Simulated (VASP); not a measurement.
```yaml
crystal:
  lattice:
    - [0.00000, 3.28588, 3.28588]
    - [3.28588, 0.00000, 3.28588]
    - [3.28588, 3.28588, 0.00000]
  atoms:
    - { symbol: Sn, position: [0.00000, 0.00000, 0.00000] }
    - { symbol: Sn, position: [0.25000, 0.25000, 0.25000] }
```

All values below come from PBE GGA with D3 dispersion (Becke-Johnson damping), VASP's PBE PAW potentials (set 64) (plane waves; VASP). Numerical set-up: 520 eV cut-off, 10×10×10 Γ-centred mesh, first-order Methfessel-Paxton smearing of 0.10 eV, potentials Sn_d.

Question: Give the energy at these volumes per atom, relative to the lowest: 33.32, 34.38, 35.45, 36.51, 37.57 Å³.

Answer: 18.1, 4.3, 0.0, 3.4, 13.0 meV/atom. A third-order Birch-Murnaghan fit gives B0 = 38.4 GPa and B0′ = 5.8.

Measured: bulk modulus 42.8 GPa at 0 K (computed value off by -10.3 %), as given by Daniel Mejia-Rodriguez et al., Physical Review B (2018), arXiv:1807.09216 [0 K value with the zero-point phonon effect removed]; a 6.477 Å at 0 K (computed value off by +1.5 %), as given by Daniel Mejia-Rodriguez et al., Physical Review B (2018), arXiv:1807.09216 [static lattice: zero-point anharmonic expansion removed].

The compound is Sn in the diamond structure, grey tin, stable below 13 °C. It was relaxed first.
